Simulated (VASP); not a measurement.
# Cd₆NTe₆O: molecular dynamics with a thermostat, by thermostat

Cd₆NTe₆O, slab, 14 atoms in the cell. PBE, molecular dynamics; PAW potentials Cd, Te, N, O (PBE set).

| Thermostat | Mean temperature (K) | Rise of the mean potential energy above the start (meV/atom) | Electronic steps per ionic step after the first | Time (s) |
|---|---|---|---|---|
| friction on the slab alone, molecule free | 1091 | -68.0 | 7.3 | 652 |
| friction on all atoms | 533 | -69.0 | 5.2 | 548 |
| friction on the molecule alone | 873 | -83.7 | 5.3 | 553 |
| Nose-Hoover on all atoms | 505 | -95.3 | 6.8 | 714 |
| none (NVE) | 1421 | -82.7 | 8.4 | 758 |

Limits: molecule and slab give off energy as they settle or react, and that heats the run; 207 fs of 14 atoms are too short for converged averages.

## Input of the first row

INCAR:
```
SYSTEM = Cd6Te6NO
GGA      = PE             ! functional
PREC     = Normal         ! precision mode
ENCUT    = 400            ! plane-wave cutoff, eV
EDIFF    = 1E-5           ! SCF threshold, eV
NELMIN   = 4            
NELM     = 60             ! most SCF steps
ALGO     = Fast           ! electronic algorithm
LREAL    = Auto         
LASPH    = .TRUE.         ! aspherical terms in the spheres
ISMEAR   = -1             ! smearing method
SIGMA    = 0.05           ! smearing width, eV
ISYM     = 0            
LWAVE    = .FALSE.        ! write WAVECAR
LCHARG   = .FALSE.        ! write CHGCAR
IBRION   = 0              ! ionic algorithm
NSW      = 138            ! ionic steps
POTIM    = 1.5            ! step
TEBEG    = 500          
TEEND    = 500          
ISIF     = 0              ! what is computed and relaxed
RANDOM_SEED= 328348 0 0   
MDALGO   = 3            
LANGEVIN_GAMMA= 20 20 0 0    
NCORE    = 4             
```

KPOINTS:
```
k-points
0
Monkhorst-Pack
  1 2 1
```

POSCAR:
```
Cd6Te6NO
1.0
    9.0651089348      0.0000000000      0.0000000000
    0.0000000000      6.4100000000      0.0000000000
    0.0000000000      0.0000000000     22.8961544674
Cd Te N O
6 6 1 1
Selective dynamics
Direct
    0.2500000000      0.5000000000      0.3494036525  F F F
    0.7500000000      0.5000000000      0.3494036525  F F F
    0.5000000000      0.0000000000      0.4483843454  T T T
    0.0000000000      0.0000000000      0.4483843454  T T T
    0.7500000000      0.5000000000      0.5473650383  T T T
    0.2500000000      0.5000000000      0.5473650383  T T T
    0.5000000000      0.2500000000      0.3494036525  F F F
    0.0000000000      0.2500000000      0.3494036525  F F F
    0.7500000000      0.7500000000      0.4483843454  T T T
    0.2500000000      0.7500000000      0.4483843454  T T T
    0.0000000000      0.2500000000      0.5473650383  T T T
    0.5000000000      0.2500000000      0.5473650383  T T T
    0.1015904024      0.1557186771      0.6741810940  T T T
    0.0000000000      0.2500000000      0.6583006980  T T T
```

Commands:
```
cat potpaw_PBE.64/Cd/POTCAR potpaw_PBE.64/Te/POTCAR potpaw_PBE.64/N/POTCAR potpaw_PBE.64/O/POTCAR > POTCAR
mpirun -np 4 vasp_std > vasp.out
```

Changes of the last row against the first:
```
- MDALGO = 3
- LANGEVIN_GAMMA = 20 20 0 0
+ MDALGO = 1
+ ANDERSEN_PROB = 0.0
```

VASP 6.6.1 took 652 s on 4 cores (Intel Xeon 6975P-C (Granite Rapids)), a shared host.
